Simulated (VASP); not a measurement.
# CrAgO2 (R-3m) in VASP: single point with PBEsol+U

Aim: the single point of CrAgO2 with PBEsol+U.

All numbers are computed with VASP 6.6.1; they aren't measurements. Logs are shortened: lines on timing, memory, paths and dates and some standing lists are left out, and cuts for length are marked.

**1. The cell of the first run**

Symmetry: R-3m, No. 166, trigonal system. Conventional cell: a = 3.001 Å, b = 3.001 Å, c = 18.443 Å, α = 90.00°, β = 90.00°, γ = 120.00°. Within 2.6 Å of Cr (site symmetry -3m) lie 6 O at 2.00 Å. Within 2.8 Å of Ag (site symmetry -3m) lie 2 O at 2.08 Å. Within 2.7 Å of O (site symmetry 3m) lie 3 Cr at 2.00 Å and 1 Ag at 2.08 Å and 3 O at 2.63 Å.

**2. Single point, PBEsol+U, collinear spin, ferromagnetic start (strain zz of +0.005, then relaxed in part)**

File INCAR:

```
SYSTEM = CrAgO2
PREC = Accurate
ENCUT = 520
EDIFF = 1E-6
ISMEAR = 0
SIGMA = 0.01
LREAL = .False.
LASPH = .True.
NELM = 150
ALGO = Normal
ISIF = 2
LWAVE = .False.
LCHARG = .False.
ISPIN = 2
MAGMOM = 2.74 0 0 0
LORBIT = 11
LMAXMIX = 4
LDAU = .True.
LDAUTYPE = 2
LDAUL = 2 -1 -1
LDAUU = 3.7 0 0
LDAUJ = 0 0 0
LDAUPRINT = 1
GGA = PS
NBANDS = 30
```

File KPOINTS:

```
regular mesh
0
Gamma
  9 9 9
  0 0 0
```

File POSCAR:

```
CrAgO2
1.0
    1.5003693385      0.8662384754      6.1477358189
   -1.5003693385      0.8662384754      6.1477358189
    0.0000000000     -1.7324774490      6.1477357487
Cr Ag O
1 1 2
Direct
    0.5000000000      0.5000000000      0.5000000000
    1.0000000000      0.0000000000      0.0000000000
    0.1128439644      0.1128439644      0.1128439644
    0.8871560356      0.8871560356      0.8871560356
```

Potentials or basis: VASP PAW PBE potentials, release 64 (Cr_pv, Ag, O).

The run is started by

```
cat potpaw_PBE.64/Cr_pv/POTCAR potpaw_PBE.64/Ag/POTCAR potpaw_PBE.64/O/POTCAR > POTCAR
mpirun -np 1 vasp_std > vasp.out
```

OUTCAR:

```text
SYSTEM = CrAgO2
   PREC = Accurate
   ENCUT = 520
   EDIFF = 1E-6
   ISMEAR = 0
   LREAL = .False.
   LASPH = .True.
   NELM = 150
   ISIF = 2
   ISPIN = 2
   LORBIT = 11
   GGA = PS

 ion  position               nearest neighbor table
   1  0.500  0.500  0.500-   3 2.00   3 2.00   4 2.00   4 2.00   3 2.00   4 2.00
   2  0.000  0.000  0.000-   3 2.08   4 2.08
   3  0.113  0.113  0.113-   1 2.00   1 2.00   1 2.00   2 2.08
   4  0.887  0.887  0.887-   1 2.00   1 2.00   1 2.00   2 2.08

  LATTYP: Found a trigonal (rhomboedric) cell.
 ALAT       =     6.3871850566
 COS(alpha) =     0.8896411013

  Lattice vectors:

 A1 = (   1.5003693385,   0.8662384754,   6.1477358189)
 A2 = (  -1.5003693385,   0.8662384754,   6.1477358189)
 A3 = (   0.0000000000,  -1.7324774490,   6.1477357487)

Analysis of symmetry for initial positions (statically):
=====================================================================
 Subroutine PRICEL returns:
 Original cell was already a primitive cell.

 Routine SETGRP: Setting up the symmetry group for a
 trigonal (rhombohedral) supercell.

 Subroutine GETGRP returns: Found 12 space group operations
 (whereof 12 operations were pure point group operations)
 out of a pool of 12 trial point group operations.

The static configuration has the point symmetry D_3d.

Analysis of symmetry for dynamics (positions and initial velocities):
=====================================================================
 Subroutine PRICEL returns:
 Original cell was already a primitive cell.

 Routine SETGRP: Setting up the symmetry group for a
 trigonal (rhombohedral) supercell.

 Subroutine GETGRP returns: Found 12 space group operations
 (whereof 12 operations were pure point group operations)
 out of a pool of 12 trial point group operations.

The dynamic configuration has the point symmetry D_3d.

Analysis of structural, dynamic, and magnetic symmetry:
=====================================================================
 Subroutine PRICEL returns:
 Original cell was already a primitive cell.

 Routine SETGRP: Setting up the symmetry group for a
 trigonal (rhombohedral) supercell.

 Subroutine GETGRP returns: Found 12 space group operations
 (whereof 12 operations were pure point group operations)
 out of a pool of 12 trial point group operations.

The overall configuration has the point symmetry D_3d.

 Subroutine INISYM returns: Found 12 space group operations
 (whereof 12 operations are pure point group operations),
 and found     1 'primitive' translations

----------------------------------------------------------------------------------------

                                     Primitive cell

  volume of cell :      47.9405

  direct lattice vectors                    reciprocal lattice vectors
     1.500369339  0.866238475  6.147735819     0.333251278  0.192402714  0.054220509
    -1.500369339  0.866238475  6.147735819    -0.333251278  0.192402714  0.054220509
     0.000000000 -1.732477449  6.147735749     0.000000000 -0.384805432  0.054220494

  length of vectors
     6.387185057  6.387185057  6.387185057     0.388606591  0.388606591  0.388606591

  position of ions in fractional coordinates (direct lattice)
     0.500000000  0.500000000  0.500000000
     0.000000000  0.000000000  0.000000000
     0.112843964  0.112843964  0.112843964
     0.887156036  0.887156036  0.887156036

  ion indices of the primitive-cell ions
   primitive index   ion index
                 1           1
                 2           2
                 3           3
                 4           4

----------------------------------------------------------------------------------------

 KPOINTS: regular mesh

Automatic generation of k-mesh.
 Grid dimensions read from file:
 generate k-points for:    9    9    9

 Generating k-lattice:

  Cartesian coordinates                     Fractional coordinates (reciprocal lattice)
     0.037027920  0.021378079  0.006024501     0.111111111  0.000000000  0.000000000
    -0.037027920  0.021378079  0.006024501     0.000000000  0.111111111  0.000000000
     0.000000000 -0.042756159  0.006024499     0.000000000  0.000000000  0.111111111

  Length of vectors
     0.043178510  0.043178510  0.043178510

  Shift w.r.t. Gamma in fractional coordinates (k-lattice)
     0.000000000  0.000000000  0.000000000

 Subroutine IBZKPT returns following result:
 ===========================================

 Found     85 irreducible k-points:

 Following reciprocal coordinates:
            Coordinates               Weight
  0.000000  0.000000  0.000000      1.000000
  0.111111 -0.000000  0.000000      6.000000
  0.222222 -0.000000  0.000000      6.000000
  0.333333  0.000000 -0.000000      6.000000
  0.444444 -0.000000  0.000000      6.000000
  0.111111  0.111111  0.000000      6.000000
[... 16 lines left out ...]
 -0.333333  0.333333  0.000000      6.000000
  0.444444  0.444444  0.000000      6.000000
 [... further k-points ...]
   k-points           NKPTS =     85   k-points in BZ     NKDIM =     85   number of bands    NBANDS=     30
   number of dos      NEDOS =    301   number of ions     NIONS =      4
   total plane-waves  NPLWV = 110592
   dimension x,y,z NGX =    48 NGY =   48 NGZ =   48
   dimension x,y,z NGXF=    96 NGYF=   96 NGZF=   96
   ions per type =               1   1   2
   NGX,Y,Z   is equivalent  to a cutoff of  12.49, 12.49, 12.49 a.u.
   NGXF,Y,Z  is equivalent  to a cutoff of  24.99, 24.99, 24.99 a.u.
 SYSTEM =  CrAgO2
   PREC   = accura    normal or accurate (medium, high low for compatibility)
   ISTART =      0    job   : 0-new  1-cont  2-samecut
   ICHARG =      2    charge: 1-file 2-atom 10-const
   ISPIN  =      2    spin polarized calculation?
   LNONCOLLINEAR =      F non collinear calculations
   LSORBIT =      F    spin-orbit coupling
   LASPH  =      T    aspherical Exc in radial PAW
   ENCUT  =  520.0 eV  38.22 Ry    6.18 a.u.  11.88 11.88 11.88*2*pi/ulx,y,z
   NELM   =    150;   NELMIN=  2; NELMDL= -5     # of ELM steps
   EDIFF  = 0.1E-05   stopping-criterion for ELM
   LREAL  =      F    real-space projection
   EDIFFG = 0.1E-04   stopping-criterion for IOM
   NSW    =      0    number of steps for IOM
   IBRION =     -1    ionic relax: 0-MD 1-quasi-New 2-CG
   NFREE  =      0    steps in history (QN), initial steepest desc. (CG)
   ISIF   =      2    stress and relaxation
   ISYM   =      2    0-nonsym 1-usesym 2-fastsym
   POTIM  = 0.5000    time-step for ionic-motion
   TEBEG  =    0.0;   TEEND  =   0.0 temperature during run
   PSTRESS=    0.0 pullay stress
   NELECT =      35.0000    total number of electrons
   NUPDOWN=      -1.0000    fix difference up-down
   EMIN   =  10.00;   EMAX   =-10.00  energy-range for DOS
   EFERMI =   0.00;   METHOD = LEGACY
   ISMEAR =     0;   SIGMA  =   0.01  broadening in eV -4-tet -1-fermi 0-gaus
   EFERMI_NEDOS =   21; number of points for ismear=-14 and -15
   IALGO  =     38    algorithm
   IMIX   =      4    mixing-type and parameters
     AMIX     =   0.40;   BMIX     =  1.00
     AMIX_MAG =   1.60;   BMIX_MAG =  1.00
  volume/ion in A,a.u.               =      11.99        80.88
  Fermi-wavevector in a.u.,A,eV,Ry     =   1.474111  2.785665 29.565495  2.173003
  Thomas-Fermi vector in A             =   2.588922
   LORBIT       =     11    0 simple, 1 ext, 2 COOP (PROOUT), +10 PAW based schemes
 LDA+U is selected, type is set to LDAUTYPE =  2
   angular momentum for each species LDAUL =     2   -1   -1
   U (eV)           for each species LDAUU =   3.7  0.0  0.0
   J (eV)           for each species LDAUJ =   0.0  0.0  0.0
   GGA     = PS    functional components
   LHFCALC =     F    Hartree Fock is set to
   AEXX    =    0.0000 exact exchange contribution
   IVDW    =     0    specifies the selected vdW correction
   LEPSILON=     F    determine dielectric tensor
   LRPA    =     F    only Hartree local field effects (RPA)
 spin polarized calculation
 Gauss-broadening in eV      SIGMA  =   0.01
  energy-cutoff  :      520.00
  volume of cell :       47.94
 maximum number of plane-waves:      1321
   NGX = 23   NGY = 23   NGZ = 23

atom =   1  type =  1  l = 2

 onsite density matrix

spin component  1

  0.7118  0.0000 -0.0000  0.3047  0.0000
  0.0000  0.5580 -0.0000 -0.0000  0.3047
 -0.0000 -0.0000  0.9437  0.0000  0.0000
  0.3047 -0.0000  0.0000  0.5580 -0.0000
  0.0000  0.3047  0.0000 -0.0000  0.7118

spin component  2

  0.1216 -0.0000  0.0000 -0.0821  0.0000
 -0.0000  0.1454  0.0000  0.0000 -0.0821
  0.0000  0.0000  0.0401  0.0000 -0.0000
 -0.0821  0.0000  0.0000  0.1454  0.0000
  0.0000 -0.0821 -0.0000  0.0000  0.1216

 occupancies and eigenvectors

  o =  0.0401  v =  0.0000  0.0000  0.0000  0.0000  0.0000  0.0000  0.0000 -1.0000 -0.0000  0.0000      0.0000  0.0000  0.0000  0.0000  0.0000  0.0000  0.0000  0.0000  0.0000  0.0000
  o =  0.0505  v =  0.0000  0.0000  0.0000  0.0000  0.0000  0.0000 -0.6546 -0.0000 -0.0000 -0.7560      0.0000  0.0000  0.0000  0.0000  0.0000  0.0000  0.0000  0.0000  0.0000  0.0000
  o =  0.0505  v =  0.0000  0.0000  0.0000  0.0000  0.0000 -0.7560  0.0000  0.0000 -0.6546  0.0000      0.0000  0.0000  0.0000  0.0000  0.0000  0.0000  0.0000  0.0000  0.0000  0.0000
  o =  0.2165  v =  0.0000  0.0000  0.0000  0.0000  0.0000  0.6546  0.0000  0.0000 -0.7560  0.0000      0.0000  0.0000  0.0000  0.0000  0.0000  0.0000  0.0000  0.0000  0.0000  0.0000
  o =  0.2165  v =  0.0000  0.0000  0.0000  0.0000  0.0000  0.0000 -0.7560 -0.0000 -0.0000  0.6546      0.0000  0.0000  0.0000  0.0000  0.0000  0.0000  0.0000  0.0000  0.0000  0.0000
  o =  0.3206  v = -0.6145  0.0000 -0.0000  0.7889  0.0000  0.0000  0.0000  0.0000  0.0000  0.0000      0.0000  0.0000  0.0000  0.0000  0.0000  0.0000  0.0000  0.0000  0.0000  0.0000
  o =  0.3206  v =  0.0000 -0.7889 -0.0000 -0.0000  0.6145  0.0000  0.0000  0.0000  0.0000  0.0000      0.0000  0.0000  0.0000  0.0000  0.0000  0.0000  0.0000  0.0000  0.0000  0.0000
  o =  0.9437  v =  0.0000 -0.0000  1.0000 -0.0000 -0.0000  0.0000  0.0000  0.0000  0.0000  0.0000      0.0000  0.0000  0.0000  0.0000  0.0000  0.0000  0.0000  0.0000  0.0000  0.0000
  o =  0.9491  v =  0.0000  0.6145  0.0000 -0.0000  0.7889  0.0000  0.0000  0.0000  0.0000  0.0000      0.0000  0.0000  0.0000  0.0000  0.0000  0.0000  0.0000  0.0000  0.0000  0.0000
  o =  0.9491  v = -0.7889  0.0000  0.0000 -0.6145 -0.0000  0.0000  0.0000  0.0000  0.0000  0.0000      0.0000  0.0000  0.0000  0.0000  0.0000  0.0000  0.0000  0.0000  0.0000  0.0000

 number of electron      34.9999990 magnetization       2.9999303

 Free energy of the ion-electron system (eV)
  ---------------------------------------------------
  ext. energy  EPLUGINS =         0.00000000
  ---------------------------------------------------
  free energy    TOTEN  =       -27.20593511 eV

  energy without entropy =      -27.20593511  energy(sigma->0) =      -27.20593511

 E-fermi :   5.8889     XC(G=0): -11.8852

 val. band max:        5.6959182036   @ k =  -0.3333   0.4444   0.1111
 cond. band min:       7.3580776615   @ k =   0.0000   0.0000   0.0000
 fundamental gap:      1.6621594580
 Fermi energy:         5.8889331380

 spin component 1

 k-point     1 :       0.0000    0.0000    0.0000
  band No.  band energies     occupation
      1     -37.9536      1.00000
      2     -37.9187      1.00000
      3     -37.9187      1.00000
      4     -13.3060      1.00000
      5     -11.6985      1.00000
      6      -1.7067      1.00000
[... 21 lines left out ...]
     28      23.0673      0.00000
     29      23.0673      0.00000
[... 1479 lines left out ...]
      1     -35.1428      1.00000
      2     -34.9906      1.00000
      3     -34.8486      1.00000
      4     -12.1289      1.00000
      5     -11.8358      1.00000
      6      -0.5701      1.00000
[... 21 lines left out ...]
     28      19.5328      0.00000
     29      20.7246      0.00000

 [... further k-points ...]

 [bands above 29 left out]

------------------------ aborting loop because EDIFF is reached ----------------------------------------

  FORCE on cell =-STRESS in cart. coord.  units (eV):
  Direction    XX          YY          ZZ          XY          YZ          ZX
  --------------------------------------------------------------------------------------
  -------------------------------------------------------------------------------------
  Total        0.3042878      0.3042878     -0.2452207      0.0000000      0.0000000      0.0000000
  in kB       10.1693441     10.1693441     -8.1953112      0.0000000      0.0000005      0.0000000
  external PRESSURE =       4.0477924 kB  Pullay stress =       0.0000000 kB

 VOLUME and BASIS-vectors are now :
 -----------------------------------------------------------------------------
  energy-cutoff  :      520.00
  volume of cell :       47.94
      direct lattice vectors                 reciprocal lattice vectors
     1.500369339  0.866238475  6.147735819     0.333251278  0.192402714  0.054220509
    -1.500369339  0.866238475  6.147735819    -0.333251278  0.192402714  0.054220509
     0.000000000 -1.732477449  6.147735749     0.000000000 -0.384805432  0.054220494

 POSITION                                       TOTAL-FORCE (eV/Angst)
 -----------------------------------------------------------------------------------
      0.00000     -0.00000      9.22160        -0.000000      0.000000     -0.000000
      0.00000      0.00000      0.00000         0.000000      0.000000     -0.000000
      0.00000     -0.00000      2.08120         0.000000      0.000000     -0.195953
      0.00000     -0.00000     16.36200         0.000000     -0.000000      0.195953
 -----------------------------------------------------------------------------------
    total drift:                               -0.000000     -0.000000      0.000000

  FREE ENERGIE OF THE ION-ELECTRON SYSTEM (eV)
  ---------------------------------------------------
  free  energy   TOTEN  =       -27.2059351104 eV

  energy  without entropy=      -27.2059351104  energy(sigma->0) =      -27.20593511

 total charge

# of ion       s       p       d       tot
------------------------------------------
    1        0.302   6.357   4.026  10.685
    2        0.396   0.269   9.170   9.835
    3        1.549   3.469   0.000   5.019
    4        1.549   3.469   0.000   5.019
--------------------------------------------------
tot          3.797  13.565  13.196  30.558

 magnetization (x)

# of ion       s       p       d       tot
------------------------------------------
    1        0.026   0.029   2.903   2.958
    2        0.015   0.007  -0.000   0.022
    3       -0.003  -0.040   0.000  -0.043
    4       -0.003  -0.040   0.000  -0.043
--------------------------------------------------
tot          0.036  -0.044   2.902   2.894
```

It took 9.4 min on 1 thread of Intel Xeon Platinum 8259CL at 2.50GHz (Skylake/Cascade Lake), shared host; peak memory 0.52 GiB.

Results:

```yaml
Free_energy: -27.2059 eV
Pressure: 0.4 GPa
Largest_force: 0.196 eV/Å
Band_gap_on_the_k_mesh: 1.66 eV (least direct gap 2.47 eV)
Net_moment: 3.00 μB per cell
Site_moments: Cr +2.96; Ag +0.02; O -0.04 μB
Valence_electrons_inside_the_program's_atomic_spheres: Cr 10.69; Ag 9.84; O 5.02
```

Forces in eV/Å, atoms in the order of the input:
```
Cr   0.000  0.000  0.000
Ag   0.000  0.000  0.000
O    0.000  0.000 -0.196
O    0.000  0.000  0.196
```

Eigenvalues of the final occupation matrices:
| site | spin | trace | eigenvalues |
| --- | --- | --- | --- |
| site 1 d | 1 | 3.48 | 0.32 0.32 0.94 0.95 0.95 |
| site 1 d | 2 | 0.57 | 0.04 0.05 0.05 0.22 0.22 |

Caveat: the cell differs from its parent crystal (strain zz of +0.005, then relaxed in part); an empty level that is flat over the whole mesh marks a ghost state of the potentials, not a band; the PAW data sets were made with another functional, which shifts forces and pressure a little; a cell with one magnetic atom can't hold antiferromagnetic order, which such compounds often take.
